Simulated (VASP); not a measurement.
# EuH3Pd (Pmm2) in VASP: further runs

The runs below take EuH3Pd through single point, with PBEsol+D3(BJ).

Program: VASP 6.6.1. These are calculated values, not measurements. Logs are shortened: lines on timing, memory, paths and dates and some standing lists are left out, and cuts for length are marked.

**1. The cell of the first run**

It takes space group Pmm2 (No. 25, orthorhombic). Conventional cell: a = 3.800 Å, b = 3.800 Å, c = 3.800 Å, α = 90.00°, β = 90.00°, γ = 90.00°. Eu (site symmetry mm2) has 12 H at 2.66 to 2.71 Å and 8 Pd at 3.29 Å within 3.5 Å. Within 2.5 Å of H (site symmetry mm2) lie 2 Pd at 1.90 Å. Within 2.5 Å of H (site symmetry mm2) lie 2 Pd at 1.90 Å. Within 2.5 Å of H (site symmetry mm2) lie 2 Pd at 1.90 Å. Within 2.5 Å of Pd (site symmetry mm2) lie 6 H at 1.90 Å.

**2. Single point, PBEsol+D3(BJ), collinear spin, ferromagnetic start**

Input file INCAR:

```
PREC = Accurate ; ENCUT = 520
EDIFF = 1E-6 ; ISMEAR = -1
SIGMA = 0.1 ; LREAL = False
LASPH = True ; NELM = 150
ALGO = Normal ; ISIF = 2
LWAVE = False ; LCHARG = True
ISPIN = 2 ; MAGMOM = 9.1 0 0 0 0
LORBIT = 11 ; LMAXMIX = 6
GGA = PS ; IVDW = 12
LELF = True ; LVHAR = True
NBANDS = 27
```

Input file KPOINTS:

```
Automatic mesh
0
Gamma
  6 6 6
  0.5 0.5 0.5
```

Input file POSCAR:

```
EuH3Pd
1.0
    3.8001000000      0.0000000000      0.0000000000
    0.0000000000      3.8001000000      0.0000000000
    0.0000000000      0.0000000000      3.8001000000
Eu H Pd
1 3 1
Direct
    0.5000000000      0.5000000000      0.5000000000
    0.5000000000      0.0000000000      0.0000000000
    0.0000000000      0.5000000000      0.0000000000
    0.0100000000      0.0000000000      0.5000000000
    0.0000000000      0.0000000000      0.0000000000
```

Potentials or basis: VASP PAW PBE potentials, release 64 (Eu, H, Pd).

On the command line:

```
cat potpaw_PBE.64/Eu/POTCAR potpaw_PBE.64/H/POTCAR potpaw_PBE.64/Pd/POTCAR > POTCAR
mpirun -np 1 vasp_std > vasp.out
```

OUTCAR:

```text
PREC = Accurate
   ENCUT = 520
   EDIFF = 1E-6
   ISMEAR = -1
   LREAL = False
   LASPH = True
   NELM = 150
   ISIF = 2
   ISPIN = 2
   LORBIT = 11
   GGA = PS
   IVDW = 12
 IVDW          = 12

 ion  position               nearest neighbor table
   1  0.500  0.500  0.500-   5 3.29   5 3.29   5 3.29   5 3.29   5 3.29   5 3.29   5 3.29   5 3.29

   2  0.500  0.000  0.000-   5 1.90   5 1.90
   3  0.000  0.500  0.000-   5 1.90   5 1.90
   4  0.010  0.000  0.500-   5 1.90   5 1.90
   5  0.000  0.000  0.000-   2 1.90   3 1.90   3 1.90   2 1.90   4 1.90   4 1.90   1 3.29   1 3.29
                             1 3.29   1 3.29   1 3.29   1 3.29   1 3.29   1 3.29

  LATTYP: Found a simple cubic cell.
 ALAT       =     3.8001000000

  Lattice vectors:

 A1 = (   3.8001000000,   0.0000000000,   0.0000000000)
 A2 = (   0.0000000000,   3.8001000000,   0.0000000000)
 A3 = (   0.0000000000,   0.0000000000,   3.8001000000)

Analysis of symmetry for initial positions (statically):
=====================================================================
 Subroutine PRICEL returns:
 Original cell was already a primitive cell.

 Routine SETGRP: Setting up the symmetry group for a
 simple cubic supercell.

 Subroutine GETGRP returns: Found  4 space group operations
 (whereof  4 operations were pure point group operations)
 out of a pool of 48 trial point group operations.

The static configuration has the point symmetry C_2v.

Analysis of symmetry for dynamics (positions and initial velocities):
=====================================================================
 Subroutine PRICEL returns:
 Original cell was already a primitive cell.

 Routine SETGRP: Setting up the symmetry group for a
 simple cubic supercell.

 Subroutine GETGRP returns: Found  4 space group operations
 (whereof  4 operations were pure point group operations)
 out of a pool of 48 trial point group operations.

The dynamic configuration has the point symmetry C_2v.

Analysis of structural, dynamic, and magnetic symmetry:
=====================================================================
 Subroutine PRICEL returns:
 Original cell was already a primitive cell.

 Routine SETGRP: Setting up the symmetry group for a
 simple cubic supercell.

 Subroutine GETGRP returns: Found  4 space group operations
 (whereof  4 operations were pure point group operations)
[... 136 lines left out ...]
   IVDW    =    12    specifies the selected vdW correction
   LEPSILON=     F    determine dielectric tensor
   LRPA    =     F    only Hartree local field effects (RPA)
 spin polarized calculation
  energy-cutoff  :      520.00
  volume of cell :       54.88
 maximum number of plane-waves:      1486
   NGX = 15   NGY = 15   NGZ = 15

 number of electron      30.0000004 magnetization       6.8185944

 Free energy of the ion-electron system (eV)
  ---------------------------------------------------
  ext. energy  EPLUGINS =         0.00000000
  ---------------------------------------------------
  free energy    TOTEN  =       -30.53687522 eV

  energy without entropy =      -30.41404355  energy(sigma->0) =      -30.47545939

 E-fermi :   5.0555     XC(G=0): -11.1985

 val. band max:        5.0176029060   @ k =   0.2500   0.0833   0.2500
 cond. band min:       5.6303623796   @ k =   0.4167   0.0833   0.0833
 fundamental gap:      0.6127594735
 Fermi energy:         5.0555346726

 spin component 1

 k-point     1 :       0.0833    0.0833    0.0833
  band No.  band energies     occupation
      1     -36.3905      1.00000
      2     -15.0516      1.00000
      3     -15.0412      1.00000
      4     -15.0408      1.00000
      5      -3.6282      1.00000
      6      -1.4766      1.00000
[... 709 lines left out ...]
     26      11.9262      0.00000
     27      12.8064      0.00000

 [... further k-points ...]

 spin component 2

 k-point     1 :       0.0833    0.0833    0.0833
  band No.  band energies     occupation
      1     -33.3759      1.00000
      2     -12.8480      1.00000
      3     -12.8301      1.00000
      4     -12.8295      1.00000
      5      -3.4568      1.00000
      6      -1.4473      1.00000
[... 709 lines left out ...]
     26      12.8916      0.00000
     27      13.6277      0.00000

 [... further k-points ...]

------------------------ aborting loop because EDIFF is reached ----------------------------------------

 Edisp (eV)   -1.14462

 E8    (eV) :    -0.7723

  FORCE on cell =-STRESS in cart. coord.  units (eV):
  Direction    XX          YY          ZZ          XY          YZ          ZX
  --------------------------------------------------------------------------------------
  -------------------------------------------------------------------------------------
  Total      -2.57727    -2.57706    -2.58235     0.00000     0.00000     0.00000
  in kB     -75.24637   -75.24011   -75.39476     0.00000     0.00000     0.00000
  external pressure =      -75.29 kB  Pullay stress =        0.00 kB

 VOLUME and BASIS-vectors are now :
 -----------------------------------------------------------------------------
  energy-cutoff  :      520.00
  volume of cell :       54.88
      direct lattice vectors                 reciprocal lattice vectors
     3.800100000  0.000000000  0.000000000     0.263150970  0.000000000  0.000000000
     0.000000000  3.800100000  0.000000000     0.000000000  0.263150970  0.000000000
     0.000000000  0.000000000  3.800100000     0.000000000  0.000000000  0.263150970

 POSITION                                       TOTAL-FORCE (eV/Angst)
 -----------------------------------------------------------------------------------
      1.90005      1.90005      1.90005         0.022275      0.000000      0.000000
      1.90005      0.00000      0.00000         0.017936      0.000000      0.000000
      0.00000      1.90005      0.00000        -0.003995      0.000000      0.000000
      0.03800      0.00000      1.90005        -0.073314      0.000000      0.000000
      0.00000      0.00000      0.00000         0.037097      0.000000      0.000000
 -----------------------------------------------------------------------------------
    total drift:                               -0.000015      0.000000     -0.000000

  FREE ENERGIE OF THE ION-ELECTRON SYSTEM (eV)
  ---------------------------------------------------
  free  energy   TOTEN  =       -31.6814915544 eV

  energy  without entropy=      -31.5586598873  energy(sigma->0) =      -31.62007572

 total charge

# of ion       s       p       d       f       tot
--------------------------------------------------
    1        2.026   5.723   0.344   6.587  14.681
    2        0.482   0.018   0.000   0.000   0.500
    3        0.482   0.018   0.000   0.000   0.500
    4        0.482   0.018   0.000   0.000   0.500
    5        0.488   0.590   8.587   0.000   9.665
--------------------------------------------------
tot          3.959   6.368   8.931   6.587  25.845

 magnetization (x)

# of ion       s       p       d       f       tot
--------------------------------------------------
    1       -0.010  -0.098   0.071   6.555   6.518
    2       -0.010   0.001   0.000   0.000  -0.009
    3       -0.010   0.001   0.000   0.000  -0.009
    4       -0.010   0.001   0.000   0.000  -0.009
    5        0.001   0.005  -0.018   0.000  -0.012
--------------------------------------------------
tot         -0.039  -0.091   0.053   6.555   6.478
```

It took 54 s on 1 thread of Intel Xeon 6975P-C (Granite Rapids), shared host; peak memory 0.24 GiB.

Results:

* Free energy: -31.6815 eV
* Pressure: -7.5 GPa
* Largest force: 0.073 eV/Å
* Net moment: 6.82 μB per cell
* Site moments: Eu +6.52; H -0.01; Pd -0.01 μB
* Valence electrons inside the program's atomic spheres: Eu 14.68; H 0.50; Pd 9.66
* Dispersion energy per atom: -0.229 eV

Forces in eV/Å, atoms in the order of the input:
```
Eu   0.022  0.000  0.000
H    0.018  0.000  0.000
H   -0.004  0.000  0.000
H   -0.073  0.000  0.000
Pd   0.037  0.000  0.000
```

Caveat: the cell stands under tension; the PAW data sets were made with another functional, which shifts forces and pressure a little; spin-orbit coupling is left out, which moves the levels of the heavy elements; semilocal functionals describe open f shells poorly, which spoils levels, moments and volumes. The state reached can hang on the start; a lower one may exist.

**3. Single point, PBEsol+D3(BJ), collinear spin, ferromagnetic start**

Input file INCAR:

```
SYSTEM = EuH3Pd
PREC     = Accurate       ! precision mode
ENCUT    = 520            ! plane-wave cutoff, eV
EDIFF    = 1E-6           ! SCF threshold, eV
ISMEAR   = -1             ! smearing method
SIGMA    = 0.1            ! smearing width, eV
LREAL    = .FALSE.        ! projectors in reciprocal space
LASPH    = .TRUE.         ! aspherical terms in the spheres
NELM     = 150            ! most SCF steps
ALGO     = Normal         ! electronic algorithm
ISIF     = 2              ! what is computed and relaxed
LWAVE    = .FALSE.        ! write WAVECAR
LCHARG   = .FALSE.        ! write CHGCAR
ISPIN    = 2              ! spin polarisation
MAGMOM   = 9.1 0 0 0 0    ! initial moments
LORBIT   = 11             ! projections on sites
LMAXMIX  = 6              ! l up to which the mixer works
GGA      = PS             ! functional
IVDW     = 12             ! dispersion correction
NBANDS   = 27             ! bands
```

KPOINTS is that of step 2.

POSCAR: that of step 2 with these lines changed.

```diff
@@ -11,3 +11,3 @@
     0.0000000000      0.5000000000      0.0000000000
-    0.0100000000      0.0000000000      0.5000000000
+    0.0200000000      0.0000000000      0.5000000000
     0.0000000000      0.0000000000      0.0000000000
```

Potentials or basis: VASP PAW PBE potentials, release 64 (Eu, H, Pd).

On the command line:

```
cat potpaw_PBE.64/Eu/POTCAR potpaw_PBE.64/H/POTCAR potpaw_PBE.64/Pd/POTCAR > POTCAR
mpirun -np 1 vasp_std > vasp.out
```

Wall time 52 s (1 thread of Intel Xeon 6975P-C (Granite Rapids), shared host); peak memory 0.25 GiB.

The run converged. Its results:

| Property | Result |
| --- | --- |
| Free energy | -31.6773 eV |
| Pressure | -7.5 GPa |
| Largest force | 0.146 eV/Å |
| Net moment | 6.82 μB per cell |
| Site moments | Eu +6.52; H -0.01; Pd -0.01 μB |
| Valence electrons inside the program's atomic spheres | Eu 14.68; H 0.50; Pd 9.66 |
| Dispersion energy per atom | -0.229 eV |

Forces on the atoms (eV/Å):
```
Eu   0.045  0.000  0.000
H    0.036  0.000  0.000
H   -0.008  0.000  0.000
H   -0.146  0.000  0.000
Pd   0.074  0.000  0.000
```

Levels at points of the mesh, in eV from the Fermi level:
Spin up:
| k point | band 16 | band 17 | band 18 | band 19 | band 20 | band 21 | band 22 | band 23 |
| --- | --- | --- | --- | --- | --- | --- | --- | --- |
| (0.08, 0.08, 0.08) | -0.43 | -0.35 | 0.72 | 0.75 | 2.86 | 3.60 | 3.64 | 5.18 |
Spin down:
```tsv
k point	band 8	band 9	band 10	band 11	band 12	band 13	band 14	band 15	band 16	band 17
(0.08, 0.08, 0.08)	-3.07	-3.07	-3.01	1.15	1.20	2.86	3.39	3.40	4.04	4.05
```

Caveat: the cell stands under tension; the PAW data sets were made with another functional, which shifts forces and pressure a little; spin-orbit coupling is left out, which moves the levels of the heavy elements; semilocal functionals describe open f shells poorly, which spoils levels, moments and volumes.

**4. Single point, PBEsol+D3(BJ), collinear spin, ferromagnetic start**

Input file INCAR:

```
SYSTEM = EuH3Pd
ALGO     = Normal         ! electronic algorithm
EDIFF    = 1E-7           ! SCF threshold, eV
ENCUT    = 520            ! plane-wave cutoff, eV
GGA      = PS             ! functional
ISIF     = 2              ! what is computed and relaxed
ISMEAR   = -1             ! smearing method
ISPIN    = 2              ! spin polarisation
IVDW     = 12             ! dispersion correction
LASPH    = .TRUE.         ! aspherical terms in the spheres
LCHARG   = .FALSE.        ! write CHGCAR
LMAXMIX  = 6              ! l up to which the mixer works
LORBIT   = 11             ! projections on sites
LREAL    = .FALSE.        ! projectors in reciprocal space
LWAVE    = .FALSE.        ! write WAVECAR
MAGMOM   = 9.1 0 0 0 0    ! initial moments
NBANDS   = 27             ! bands
NELM     = 150            ! most SCF steps
PREC     = Accurate       ! precision mode
SIGMA    = 0.1            ! smearing width, eV
```

KPOINTS is that of step 3.

POSCAR: that of step 3 with these lines changed.

```diff
@@ -11,3 +11,3 @@
     0.0000000000      0.5000000000      0.0000000000
-    0.0200000000      0.0000000000      0.5000000000
+    0.0300000000      0.0000000000      0.5000000000
     0.0000000000      0.0000000000      0.0000000000
```

On the command line:

```
cat potpaw_PBE.64/Eu/POTCAR potpaw_PBE.64/H/POTCAR potpaw_PBE.64/Pd/POTCAR > POTCAR
mpirun -np 1 vasp_std > vasp.out
```

Run time: 55 s. Hardware: 1 thread of Intel Xeon 6975P-C (Granite Rapids), shared host; peak memory 0.24 GiB.

It converged, with:

- Free energy: -31.6704 eV
- Pressure: -7.5 GPa
- Largest force: 0.219 eV/Å
- Net moment: 6.82 μB per cell
- Site moments: Eu +6.52; H -0.01; Pd -0.01 μB
- Valence electrons inside the program's atomic spheres: Eu 14.68; H 0.50; Pd 9.66
- Dispersion energy per atom: -0.229 eV

Forces on the atoms (eV/Å):
```
Eu   0.067  0.000  0.000
H    0.054  0.000  0.000
H   -0.012  0.000  0.000
H   -0.219  0.000  0.000
Pd   0.109  0.000  0.000
```

Stress tensor (GPa, compression positive):
```
-7.47  0.00  0.00
 0.00 -7.46  0.00
 0.00  0.00 -7.60
```

Levels at points of the mesh, in eV from the Fermi level:
Spin up:
```tsv
k point	band 15	band 16	band 17	band 18	band 19	band 20	band 21	band 22	band 23	band 24
(0.08, 0.08, 0.08)	-0.43	-0.43	-0.35	0.71	0.75	2.86	3.59	3.65	5.18	5.21
```
Spin down:
| k point | band 10 | band 11 | band 12 | band 13 | band 14 | band 15 |
| --- | --- | --- | --- | --- | --- | --- |
| (0.08, 0.08, 0.08) | -3.01 | 1.14 | 1.20 | 2.86 | 3.38 | 3.41 |

Caveat: the cell stands under tension; the PAW data sets were made with another functional, which shifts forces and pressure a little; spin-orbit coupling is left out, which moves the levels of the heavy elements; semilocal functionals describe open f shells poorly, which spoils levels, moments and volumes.

**5. Summary**

| cell | gap on the mesh (eV) | pressure (GPa) | moment (μB) | largest force (eV/Å) |
| --- | --- | --- | --- | --- |
| as given, atomic positions A | none | -7.5 | 6.82 | 0.07 |
| as given, atomic positions B | none | -7.5 | 6.82 | 0.15 |
| as given, atomic positions C | none | -7.5 | 6.82 | 0.22 |

Alike in all rows: task single point; level PBEsol+D3(BJ); potentials or basis VASP PAW PBE potentials, release 64 (Eu, H, Pd); spin collinear, ferromagnetic start; k mesh 6 × 6 × 6, shifted; cutoff (eV) 520; smearing fermi-dirac 0.1 eV.

Caveats: the cell stands under tension; the PAW data sets were made with another functional, which shifts forces and pressure a little; spin-orbit coupling is left out, which moves the levels of the heavy elements; semilocal functionals describe open f shells poorly, which spoils levels, moments and volumes.

Absolute energies hang on the potentials; compare differences alone.

The gap in the log of VASP goes by the Fermi energy; the results here count the filled bands.